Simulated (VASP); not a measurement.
# ZrTiSe4 (P2/m) in VASP: single point with PBEsol

Aim: the single point of ZrTiSe4 with PBEsol.

Everything below comes from runs of VASP 6.6.1. Logs are shortened: lines on timing, memory, paths and dates and some standing lists are left out, and cuts for length are marked.

**1. The cell of the first run**

The structure is monoclinic, space group P2/m (No. 10). Conventional cell: a = 6.014 Å, b = 3.603 Å, c = 6.248 Å, α = 90.00°, β = 90.02°, γ = 90.00°. Within 3.7 Å of Zr (site symmetry 2/m) lie 6 Se at 2.65 Å and 2 Zr at 3.60 Å and 4 Ti at 3.61 Å. Ti (site symmetry 2/m) has 6 Se at 2.56 Å within 3.4 Å. Se (site symmetry m) has 1 Ti at 2.56 Å and 2 Zr at 2.65 Å and 12 Se at 3.47 to 3.90 Å within 3.9 Å. Within 3.8 Å of Se (site symmetry m) lie 2 Ti at 2.56 Å and 1 Zr at 2.65 Å and 12 Se at 3.47 to 3.76 Å.

**2. Single point, PBEsol**

Input file POSCAR:

```
ZrTiSe4
1.0
    6.0135275422      0.0000000000      0.0011995796
    0.0000000000      3.6028985348      0.0000000000
    0.0010484538      0.0000000000      6.2484581656
Zr Ti Se
1 1 4
Direct
    0.0000000000      0.5000000000      0.5000000000
    0.0000000000      0.0000000000      0.0000000000
    0.2652126552      0.0000000000      0.3203786484
    0.7347873448      0.0000000000      0.6796213516
    0.2562938332      0.5000000000      0.8454035037
    0.7437061668      0.5000000000      0.1545964963
```

Input file INCAR.step1:

```
SYSTEM = ZrTiSe4
ALGO = Normal ; EDIFF = 1E-6
ENCUT = 400 ; GGA = PS
GGA_COMPAT = .False. ; ISIF = 2
ISMEAR = 0 ; LASPH = .True.
LCHARG = .True. ; LMAXMIX = 4
LORBIT = 11 ; LREAL = .False.
LWAVE = .False. ; NBANDS = 33
NEDOS = 2001 ; NELM = 120
PREC = Accurate ; SIGMA = 0.1
```

Input file KPOINTS.step1:

```
k-points
0
Gamma
  6 10 6
  0 0 0
```

Input file INCAR.step2:

```
SYSTEM = ZrTiSe4
ALGO = Normal ; EDIFF = 1E-6
ENCUT = 400 ; GGA = PS
GGA_COMPAT = .False. ; ICHARG = 11
ISIF = 2 ; ISMEAR = -5
LASPH = .True. ; LCHARG = .False.
LMAXMIX = 4 ; LORBIT = 10
LREAL = .False. ; LWAVE = .False.
NBANDS = 33 ; NEDOS = 2001
NELM = 120 ; PREC = Accurate
SIGMA = 0.1
```

Input file KPOINTS.step2:

```
k-points
0
Gamma
  9 15 9
  0 0 0
```

Potentials or basis: VASP PAW PBE potentials, release 64 (Zr_sv, Ti_sv, Se).

Command:

```console
$ cat potpaw_PBE.64/Zr_sv/POTCAR potpaw_PBE.64/Ti_sv/POTCAR potpaw_PBE.64/Se/POTCAR > POTCAR
$ cp INCAR.step1 INCAR
$ cp KPOINTS.step1 KPOINTS
$ mpirun -np 1 vasp_std > vasp.out
$ cp INCAR.step2 INCAR
$ cp KPOINTS.step2 KPOINTS
$ mpirun -np 1 vasp_std > vasp.out
```

OUTCAR:

```text
SYSTEM = ZrTiSe4
   EDIFF = 1E-6
   ENCUT = 400
   GGA = PS
   ICHARG = 11
   ISIF = 2
   ISMEAR = -5
   LASPH = .True.
   LORBIT = 10
   LREAL = .False.
   NELM = 120
   PREC = Accurate

 ion  position               nearest neighbor table
   1  0.000  0.500  0.500-   5 2.65   6 2.65   3 2.65   4 2.65   3 2.65   4 2.65
   2  0.000  0.000  0.000-   5 2.56   6 2.56   5 2.56   6 2.56   3 2.56   4 2.56
   3  0.265  0.000  0.320-   2 2.56   1 2.65   1 2.65
   4  0.735  0.000  0.680-   2 2.56   1 2.65   1 2.65
   5  0.256  0.500  0.845-   2 2.56   2 2.56   1 2.65
   6  0.744  0.500  0.155-   2 2.56   2 2.56   1 2.65

  LATTYP: Found a simple monoclinic cell.
 ALAT       =     6.0135276618
 B/A-ratio  =     0.5991322793
 C/A-ratio  =     1.0390670177
 COS(beta)  =    -0.0003672742

  Lattice vectors:

 A1 = (   6.0135275422,   0.0000000000,   0.0011995796)
 A2 = (   0.0000000000,  -3.6028985348,   0.0000000000)
 A3 = (  -0.0010484538,   0.0000000000,  -6.2484581656)

Analysis of symmetry for initial positions (statically):
=====================================================================
 Subroutine PRICEL returns:
 Original cell was already a primitive cell.

 Routine SETGRP: Setting up the symmetry group for a
 simple monoclinic supercell.

 Subroutine GETGRP returns: Found  4 space group operations
 (whereof  4 operations were pure point group operations)
 out of a pool of  4 trial point group operations.

The static configuration has the point symmetry C_2h.

Analysis of symmetry for dynamics (positions and initial velocities):
=====================================================================
 Subroutine PRICEL returns:
 Original cell was already a primitive cell.

 Routine SETGRP: Setting up the symmetry group for a
 simple monoclinic supercell.

 Subroutine GETGRP returns: Found  4 space group operations
 (whereof  4 operations were pure point group operations)
 out of a pool of  4 trial point group operations.

The dynamic configuration has the point symmetry C_2h.

 Subroutine INISYM returns: Found  4 space group operations
 (whereof  4 operations are pure point group operations),
 and found     1 'primitive' translations

----------------------------------------------------------------------------------------

                                     Primitive cell

  volume of cell :     135.3799

  direct lattice vectors                    reciprocal lattice vectors
     6.013527542  0.000000000  0.001199580     0.166291752  0.000000000 -0.000027903
     0.000000000  3.602898535  0.000000000     0.000000000  0.277554305  0.000000000
     0.001048454  0.000000000  6.248458166    -0.000031925  0.000000000  0.160039486

  length of vectors
     6.013527662  3.602898535  6.248458254     0.166291755  0.277554305  0.160039489

  position of ions in fractional coordinates (direct lattice)
     1.000000000  0.500000000  0.500000000
     0.000000000  0.000000000  0.000000000
     0.265212655  0.000000000  0.320378648
     0.734787345  0.000000000  0.679621352
     0.256293833  0.500000000  0.845403504
     0.743706167  0.500000000  0.154596496

  ion indices of the primitive-cell ions
   primitive index   ion index
                 1           1
                 2           2
                 3           3
                 4           4
                 5           5
                 6           6

----------------------------------------------------------------------------------------

 KPOINTS: k-points

Automatic generation of k-mesh.
 Grid dimensions read from file:
 generate k-points for:    9   15    9

 Generating k-lattice:

  Cartesian coordinates                     Fractional coordinates (reciprocal lattice)
     0.018476861  0.000000000 -0.000003100     0.111111111  0.000000000  0.000000000
     0.000000000  0.018503620  0.000000000     0.000000000  0.066666667  0.000000000
    -0.000003547  0.000000000  0.017782165     0.000000000  0.000000000  0.111111111

  Length of vectors
     0.018476862  0.018503620  0.017782165

  Shift w.r.t. Gamma in fractional coordinates (k-lattice)
     0.000000000  0.000000000  0.000000000

 TETIRR: Found   3621 inequivalent tetrahedra from     7290

 Subroutine IBZKPT returns following result:
 ===========================================

 Found    328 irreducible k-points:

 Following reciprocal coordinates:
            Coordinates               Weight
  0.000000  0.000000  0.000000      1.000000
  0.111111  0.000000  0.000000      2.000000
  0.222222  0.000000 -0.000000      2.000000
  0.333333  0.000000  0.000000      2.000000
  0.444444  0.000000 -0.000000      2.000000
  0.000000  0.066667  0.000000      2.000000
[... 16 lines left out ...]
  0.222222  0.266667 -0.000000      4.000000
  0.333333  0.266667  0.000000      4.000000
 [... further k-points ...]
   k-points           NKPTS =    328   k-points in BZ     NKDIM =    328   number of bands    NBANDS=     33
   number of dos      NEDOS =   2001   number of ions     NIONS =      6
   total plane-waves  NPLWV =  40320
   dimension x,y,z NGX =    40 NGY =   24 NGZ =   42
   dimension x,y,z NGXF=    80 NGYF=   48 NGZF=   84
   ions per type =               1   1   4
   NGX,Y,Z   is equivalent  to a cutoff of  11.06, 11.07, 11.17 a.u.
   NGXF,Y,Z  is equivalent  to a cutoff of  22.12, 22.15, 22.35 a.u.
 SYSTEM =  ZrTiSe4
   PREC   = accura    normal or accurate (medium, high low for compatibility)
   ISTART =      0    job   : 0-new  1-cont  2-samecut
   ICHARG =     11    charge: 1-file 2-atom 10-const
   ISPIN  =      1    spin polarized calculation?
   LNONCOLLINEAR =      F non collinear calculations
   LSORBIT =      F    spin-orbit coupling
   LASPH  =      T    aspherical Exc in radial PAW
   ENCUT  =  400.0 eV  29.40 Ry    5.42 a.u.   9.81  5.88 10.19*2*pi/ulx,y,z
   NELM   =    120;   NELMIN=  2; NELMDL=  0     # of ELM steps
   EDIFF  = 0.1E-05   stopping-criterion for ELM
   LREAL  =      F    real-space projection
   EDIFFG = 0.1E-04   stopping-criterion for IOM
   NSW    =      0    number of steps for IOM
   IBRION =     -1    ionic relax: 0-MD 1-quasi-New 2-CG
   NFREE  =      0    steps in history (QN), initial steepest desc. (CG)
   ISIF   =      2    stress and relaxation
   ISYM   =      2    0-nonsym 1-usesym 2-fastsym
   POTIM  = 0.5000    time-step for ionic-motion
   TEBEG  =    0.0;   TEEND  =   0.0 temperature during run
   PSTRESS=    0.0 pullay stress
   NELECT =      48.0000    total number of electrons
   NUPDOWN=      -1.0000    fix difference up-down
   EMIN   =  10.00;   EMAX   =-10.00  energy-range for DOS
   EFERMI =   0.00;   METHOD = LEGACY
   ISMEAR =    -5;   SIGMA  =   0.10  broadening in eV -4-tet -1-fermi 0-gaus
   EFERMI_NEDOS =   21; number of points for ismear=-14 and -15
   IALGO  =     38    algorithm
   IMIX   =      4    mixing-type and parameters
     AMIX     =   0.40;   BMIX     =  1.00
     AMIX_MAG =   1.60;   BMIX_MAG =  1.00
  volume/ion in A,a.u.               =      22.56       152.26
  Fermi-wavevector in a.u.,A,eV,Ry     =   1.158699  2.189623 18.266946  1.342583
  Thomas-Fermi vector in A             =   2.295298
   LORBIT       =     10    0 simple, 1 ext, 2 COOP (PROOUT), +10 PAW based schemes
   GGA     = PS    functional components
   LHFCALC =     F    Hartree Fock is set to
   AEXX    =    0.0000 exact exchange contribution
   IVDW    =     0    specifies the selected vdW correction
   LEPSILON=     F    determine dielectric tensor
   LRPA    =     F    only Hartree local field effects (RPA)
 non-spin polarized calculation
 Fermi weights with tetrahedron method with Bloechl corrections
  energy-cutoff  :      400.00
  volume of cell :      135.38
 maximum number of plane-waves:      2482

 number of electron      47.9999986 magnetization

 Free energy of the ion-electron system (eV)
  ---------------------------------------------------
  ext. energy  EPLUGINS =         0.00000000
  ---------------------------------------------------
  free energy    TOTEN  =       -40.15041994 eV

  energy without entropy =      -40.15041994  energy(sigma->0) =      -40.15041994

 E-fermi :   4.9474     XC(G=0): -10.1504

 val. band max:        5.0482060531   @ k =   0.0000   0.0000   0.0000
 cond. band min:       4.8902166720   @ k =  -0.3333   0.0000   0.2222
 fundamental gap:     -0.1579893811
 Fermi energy:         4.9474361970

 k-point     1 :       0.0000    0.0000    0.0000
  band No.  band energies     occupation
      1     -52.4858      2.00000
      2     -44.2079      2.00000
      3     -28.8418      2.00000
      4     -28.8314      2.00000
      5     -28.8194      2.00000
      6     -22.3456      2.00000
[... 25 lines left out ...]
     32       8.5826      0.00000
     33       9.5848      0.00000

 k-point     2 :       0.1111    0.0000    0.0000
  band No.  band energies     occupation
      1     -52.4858      2.00000
      2     -44.2079      2.00000
      3     -28.8418      2.00000
      4     -28.8314      2.00000
      5     -28.8194      2.00000
      6     -22.3456      2.00000
[... 25 lines left out ...]
     32       8.5910      0.00000
     33       9.6155      0.00000
[... 754 lines left out ...]
     32       8.0706      0.00000
     33       9.3552      0.00000

 k-point    24 :       0.3333    0.2667    0.0000
  band No.  band energies     occupation
      1     -52.4840      2.00000
      2     -44.2011      2.00000
      3     -28.8603      2.00000
      4     -28.8374      2.00000
      5     -28.8156      2.00000
      6     -22.3307      2.00000
[... 25 lines left out ...]
     32       8.0822      0.00000
     33       9.2844      0.00000

 [... further k-points ...]

------------------------ aborting loop because EDIFF is reached ----------------------------------------

  FORCE on cell =-STRESS in cart. coord.  units (eV):
  Direction    XX          YY          ZZ          XY          YZ          ZX
  --------------------------------------------------------------------------------------
  -------------------------------------------------------------------------------------
  Total       -0.3446849      0.0098990     -0.0058665      0.0000000      0.0000000      0.0061937
  in kB       -4.0792343      0.1171513     -0.0694277      0.0000000      0.0000000      0.0732999
  external PRESSURE =      -1.3438369 kB  Pullay stress =       0.0000000 kB

 VOLUME and BASIS-vectors are now :
 -----------------------------------------------------------------------------
  energy-cutoff  :      400.00
  volume of cell :      135.38
      direct lattice vectors                 reciprocal lattice vectors
     6.013527542  0.000000000  0.001199580     0.166291752  0.000000000 -0.000027903
     0.000000000  3.602898535  0.000000000     0.000000000  0.277554305  0.000000000
     0.001048454  0.000000000  6.248458166    -0.000031925  0.000000000  0.160039486

 POSITION                                       TOTAL-FORCE (eV/Angst)
 -----------------------------------------------------------------------------------
      0.00052      1.80145      3.12423         0.000000     -0.000000     -0.000000
      0.00000      0.00000      0.00000        -0.000000     -0.000000     -0.000000
      1.59520      0.00000      2.00219         0.021590     -0.000000      0.009248
      4.41938      0.00000      4.24747        -0.021590     -0.000000     -0.009248
      1.54212      1.80145      5.28278         0.029746      0.000000     -0.003682
      4.47246      1.80145      0.96688        -0.029746     -0.000000      0.003682
 -----------------------------------------------------------------------------------
    total drift:                                0.000000     -0.000000      0.000000

  FREE ENERGIE OF THE ION-ELECTRON SYSTEM (eV)
  ---------------------------------------------------
  free  energy   TOTEN  =       -40.1504199353 eV

  energy  without entropy=      -40.1504199353  energy(sigma->0) =      -40.15041994

 total charge

# of ion       s       p       d       tot
------------------------------------------
    1        2.177   6.012   1.543   9.732
    2        2.177   6.161   1.811  10.149
    3        1.470   2.376   0.035   3.881
    4        1.470   2.376   0.035   3.881
    5        1.471   2.365   0.035   3.870
    6        1.471   2.365   0.035   3.870
--------------------------------------------------
tot         10.237  21.653   3.494  35.384
```

It took 5.7 min on 1 thread of Intel Xeon 6975P-C (Granite Rapids), shared host; peak memory 0.9 GiB.

What came out:

| Quantity | Value |
| --- | --- |
| Valence electrons inside the program's atomic spheres | Zr 9.73; Ti 10.15; Se 3.88, 3.87 (each value once) |

Caveat: the PAW data sets were made with another functional, which shifts forces and pressure a little; tetrahedron occupations give inexact forces and stress in metals.
